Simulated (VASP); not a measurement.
# Mg3Zn (Fm-3m) in VASP: a series of runs, part 2 of 2

VASP 6.6.1.

### 4 Single point, PBEsol

This run uses another cell than the first one, of 21.25 Å³/atom, 1.050 times its volume.

Input file INCAR:

```
PREC = Accurate ; ENCUT = 520
EDIFF = 1E-6 ; ISMEAR = 0
SIGMA = 0.1 ; LREAL = False
LASPH = True ; NELM = 60
ALGO = Normal ; ISIF = 2
LWAVE = False ; LCHARG = False
GGA = PS ; NBANDS = 17
```

Input file KPOINTS:

```
regular mesh
0
Gamma
  6 6 6
```

Input file POSCAR:

```
Mg3Zn
1.0
    0.0000000000      3.4900103344      3.4900103344
    3.4900103344      0.0000000000      3.4900103344
    3.4900103344      3.4900103344      0.0000000000
Mg Zn
3 1
Direct
    0.5000000000      0.5000000000      0.5000000000
    0.2500000000      0.2500000000      0.2500000000
    0.7500000000      0.7500000000      0.7500000000
    0.0000000000      0.0000000000      0.0000000000
```

Potentials or basis: VASP PAW PBE potentials, release 64 (Mg, Zn).

On the command line:

```sh
$ cat potpaw_PBE.64/Mg/POTCAR potpaw_PBE.64/Zn/POTCAR > POTCAR
$ mpirun -np 1 vasp_std > vasp.out
```

OUTCAR:

```text
PREC = Accurate
   ENCUT = 520
   EDIFF = 1E-6
   ISMEAR = 0
   LREAL = False
   LASPH = True
   NELM = 60
   ISIF = 2
   GGA = PS

 ion  position               nearest neighbor table
   1  0.500  0.500  0.500-   2 3.02   2 3.02   2 3.02   3 3.02   3 3.02   3 3.02   3 3.02   2 3.02

   2  0.250  0.250  0.250-   4 3.02   4 3.02   4 3.02   1 3.02   1 3.02   1 3.02   4 3.02   1 3.02
                             3 3.49   3 3.49   3 3.49   3 3.49   3 3.49   3 3.49
   3  0.750  0.750  0.750-   1 3.02   1 3.02   1 3.02   4 3.02   4 3.02   4 3.02   4 3.02   1 3.02
                             2 3.49   2 3.49   2 3.49   2 3.49   2 3.49   2 3.49
   4  0.000  0.000  0.000-   3 3.02   3 3.02   3 3.02   2 3.02   2 3.02   2 3.02   3 3.02   2 3.02

  LATTYP: Found a face centered cubic cell.
 ALAT       =     6.9800206688

  Lattice vectors:

 A1 = (   0.0000000000,   3.4900103344,   3.4900103344)
 A2 = (   3.4900103344,   0.0000000000,   3.4900103344)
 A3 = (   3.4900103344,   3.4900103344,   0.0000000000)

Analysis of symmetry for initial positions (statically):
=====================================================================
 Subroutine PRICEL returns:
[... 171 lines left out ...]
 fundamental gap:      0.0814439166
 Fermi energy:         2.5601823448

 k-point     1 :       0.0000    0.0000    0.0000
  band No.  band energies     occupation
      1      -5.0150      2.00000
      2      -4.5256      2.00000
      3      -4.5256      2.00000
      4      -4.5256      2.00000
      5      -4.4767      2.00000
      6      -4.4767      2.00000
[... 297 lines left out ...]
      4      -4.4860      2.00000
      5      -4.4698      2.00000
      6      -2.0240      2.00000
[... 9 lines left out ...]
     16      10.2667      0.00000
     17      11.1864      0.00000

------------------------ aborting loop because EDIFF is reached ----------------------------------------

  FORCE on cell =-STRESS in cart. coord.  units (eV):
  Direction    XX          YY          ZZ          XY          YZ          ZX
  --------------------------------------------------------------------------------------
  -------------------------------------------------------------------------------------
  Total       -1.6174734     -1.6174734     -1.6174734      0.0000000     -0.0000000      0.0000000
  in kB      -30.4815889    -30.4815889    -30.4815889      0.0000000     -0.0000000      0.0000000
  external PRESSURE =     -30.4815889 kB  Pullay stress =       0.0000000 kB

 VOLUME and BASIS-vectors are now :
 -----------------------------------------------------------------------------
  energy-cutoff  :      520.00
  volume of cell :       85.02
      direct lattice vectors                 reciprocal lattice vectors
     0.000000000  3.490010334  3.490010334    -0.143266051  0.143266051  0.143266051
     3.490010334  0.000000000  3.490010334     0.143266051 -0.143266051  0.143266051
     3.490010334  3.490010334  0.000000000     0.143266051  0.143266051 -0.143266051

 POSITION                                       TOTAL-FORCE (eV/Angst)
 -----------------------------------------------------------------------------------
      3.49001      3.49001      3.49001         0.000000     -0.000000      0.000000
      1.74501      1.74501      1.74501        -0.000000     -0.000000      0.000000
      5.23502      5.23502      5.23502         0.000000      0.000000     -0.000000
      0.00000      0.00000      0.00000         0.000000     -0.000000      0.000000
 -----------------------------------------------------------------------------------
    total drift:                               -0.000000      0.000000     -0.000000

  FREE ENERGIE OF THE ION-ELECTRON SYSTEM (eV)
  ---------------------------------------------------
  free  energy   TOTEN  =        -6.6216820486 eV

  energy  without entropy=       -6.6068246378  energy(sigma->0) =       -6.61425334
```

OSZICAR:

```text
N       E                     dE             d eps       ncg     rms          rms(c)
DAV:   1     0.539473859630E+02    0.53947E+02   -0.73407E+03   544   0.980E+02
DAV:   2    -0.450996852420E+01   -0.58457E+02   -0.55766E+02   562   0.188E+02
DAV:   3    -0.677889918170E+01   -0.22689E+01   -0.22547E+01   696   0.355E+01
DAV:   4    -0.679844523390E+01   -0.19546E-01   -0.19539E-01   606   0.339E+00
DAV:   5    -0.679870497722E+01   -0.25974E-03   -0.25974E-03   675   0.361E-01    0.243E+00
DAV:   6    -0.665538909400E+01    0.14332E+00   -0.77319E-01   657   0.157E+01    0.160E+00
DAV:   7    -0.663329728108E+01    0.22092E-01   -0.46205E-02   653   0.311E+00    0.767E-01
DAV:   8    -0.662196497466E+01    0.11332E-01   -0.82948E-03   633   0.546E-01    0.697E-02
DAV:   9    -0.662170289688E+01    0.26208E-03   -0.99534E-04   729   0.375E-01    0.339E-02
DAV:  10    -0.662168277883E+01    0.20118E-04   -0.10997E-04   675   0.138E-01    0.115E-02
DAV:  11    -0.662168204865E+01    0.73018E-06   -0.76919E-06   697   0.348E-02
   1 F= -.66216820E+01 E0= -.66142533E+01  d E =-.148574E-01
```

stdout:

```text
POSCAR found type information on POSCAR MgZn
 POSCAR found :  2 types and       4 ions
 scaLAPACK will be used
 -----------------------------------------------------------------------------
|                                                                             |
|                                                                             |
|     You enforced a specific xc type in the INCAR file but a different       |
|     I HOPE YOU KNOW WHAT YOU ARE DOING!                                     |
|                                                                             |
 -----------------------------------------------------------------------------

 LDA part: xc-table for (Slater+PW92), standard interpolation
 POSCAR, INCAR and KPOINTS ok, starting setup
 FFT: planning ... GRIDC
 FFT: planning ... GRID_SOFT
 FFT: planning ... GRID
 WAVECAR not read
 entering main loop
```

Wall time 45 s (1 thread of Intel Xeon 8259CL, shared host); peak memory 0.24 GiB.

What came out:

- Free energy: -6.6217 eV
- Pressure: -3.0 GPa
- Band gap on the k mesh: zero (band 9 reaches 3.59 eV, above the bottom of band 10 at 1.10 eV)

Caveat: the PAW data sets were made with another functional, which shifts forces and pressure a little.

### 5 Single point, PBEsol

This run uses another cell than the first one, of 21.76 Å³/atom, 1.075 times its volume.

Input file INCAR:

```
ALGO = Normal ; EDIFF = 1E-6
ENCUT = 520 ; GGA = PS
ISIF = 2 ; ISMEAR = 0
LASPH = T ; LCHARG = T
LELF = T ; LREAL = F
LVHAR = T ; LWAVE = F
NBANDS = 17 ; NELM = 80
PREC = Accurate ; SIGMA = 0.1
```

Input file KPOINTS:

```
k-points
0
Gamma
  6 6 6
```

Input file POSCAR:

```
Mg3Zn
1.0
    0.0000000000      3.5174918622      3.5174918622
    3.5174918622      0.0000000000      3.5174918622
    3.5174918622      3.5174918622      0.0000000000
Mg Zn
3 1
Direct
    0.5000000000      0.5000000000      0.5000000000
    0.2500000000      0.2500000000      0.2500000000
    0.7500000000      0.7500000000      0.7500000000
    0.0000000000      0.0000000000      0.0000000000
```

On the command line:

```sh
$ cat potpaw_PBE.64/Mg/POTCAR potpaw_PBE.64/Zn/POTCAR > POTCAR
$ mpirun -np 1 vasp_std > vasp.out
```

Wall time 47 s (1 thread of Intel Xeon 8259CL, shared host); peak memory 0.24 GiB.

The run converged. Its results:

```yaml
Free_energy: -6.5796 eV
Pressure: -3.7 GPa
Band_gap_on_the_k_mesh: zero (band 9 reaches 3.48 eV, above the bottom of band 10 at 0.97 eV)
```

Levels at points of the mesh, in eV from the Fermi level:
```tsv
k point	band 6	band 7	band 8	band 9	band 10	band 11	band 12	band 13
(0.00, 0.00, 0.00)	-7.00	1.05	1.05	1.05	1.45	1.78	1.78	1.78
(0.50, 0.00, 0.00)	-5.41	-4.87	0.40	0.40	0.95	0.95	1.01	1.87
(0.50, 0.50, 0.00)	-4.72	-4.12	-1.57	-1.57	-1.45	-0.38	6.28	6.28
```

Caveat: the PAW data sets were made with another functional, which shifts forces and pressure a little.

### 6 Single point, PBEsol

This run uses another cell than the first one, of 22.27 Å³/atom, 1.100 times its volume.

Input file INCAR:

```
PREC = Accurate
ENCUT = 520
EDIFF = 1E-6
ISMEAR = 0
SIGMA = 0.1
LREAL = False
LASPH = True
NELM = 100
ALGO = Normal
ISIF = 2
LWAVE = False
LCHARG = False
GGA = PS
NBANDS = 17
```

Input file KPOINTS:

```
regular mesh
0
Gamma
  6 6 6
```

Input file POSCAR:

```
Mg3Zn
1.0
    0.0000000000      3.5445505552      3.5445505552
    3.5445505552      0.0000000000      3.5445505552
    3.5445505552      3.5445505552      0.0000000000
Mg Zn
3 1
Direct
    0.5000000000      0.5000000000      0.5000000000
    0.2500000000      0.2500000000      0.2500000000
    0.7500000000      0.7500000000      0.7500000000
    0.0000000000      0.0000000000      0.0000000000
```

Potentials or basis: VASP PAW PBE potentials, release 64 (Mg, Zn).

On the command line:

```sh
$ cat potpaw_PBE.64/Mg/POTCAR potpaw_PBE.64/Zn/POTCAR > POTCAR
$ mpirun -np 1 vasp_std > vasp.out
```

It took 37 s on 1 thread of Intel Xeon 8259CL, shared host; peak memory 0.24 GiB.

Results (log left out):

* Free energy: -6.5303 eV
* Pressure: -4.2 GPa
* Band gap on the k mesh: zero (band 9 reaches 3.37 eV, above the bottom of band 10 at 0.85 eV)

Levels at points of the mesh, in eV from the Fermi level:
| k point | band 5 | band 6 | band 7 | band 8 | band 9 | band 10 | band 11 | band 12 | band 13 | band 14 |
| --- | --- | --- | --- | --- | --- | --- | --- | --- | --- | --- |
| (0.00, 0.00, 0.00) | -6.97 | -6.97 | 1.07 | 1.07 | 1.07 | 1.35 | 1.76 | 1.76 | 1.76 | 3.34 |
| (0.50, 0.00, 0.00) | -6.97 | -5.33 | -4.79 | 0.42 | 0.42 | 0.94 | 0.95 | 0.95 | 1.81 | 5.94 |
| (0.50, 0.50, 0.00) | -6.96 | -4.65 | -4.05 | -1.52 | -1.52 | -1.45 | -0.39 | 6.19 | 6.19 | 6.96 |

Caveat: the PAW data sets were made with another functional, which shifts forces and pressure a little.

### 7 Summary

```csv
cell,gap on the mesh (eV),pressure (GPa)
"a = 4.856 Å, angles 60.0°, 4 atoms",none,-1.5
"a = 4.896 Å, angles 60.0°, 4 atoms",none,-2.3
"a = 4.936 Å, angles 60.0°, 4 atoms",none,-3.0
"a = 4.974 Å, angles 60.0°, 4 atoms",none,-3.7
"a = 5.013 Å, angles 60.0°, 4 atoms",none,-4.2
```

Alike in all rows: task single point; level PBEsol; potentials or basis VASP PAW PBE potentials, release 64 (Mg, Zn); no spin polarisation; k mesh 6 × 6 × 6; cutoff (eV) 520; smearing gaussian 0.1 eV.

Caveats: the PAW data sets were made with another functional, which shifts forces and pressure a little.

Absolute energies hang on the potentials; compare differences alone.
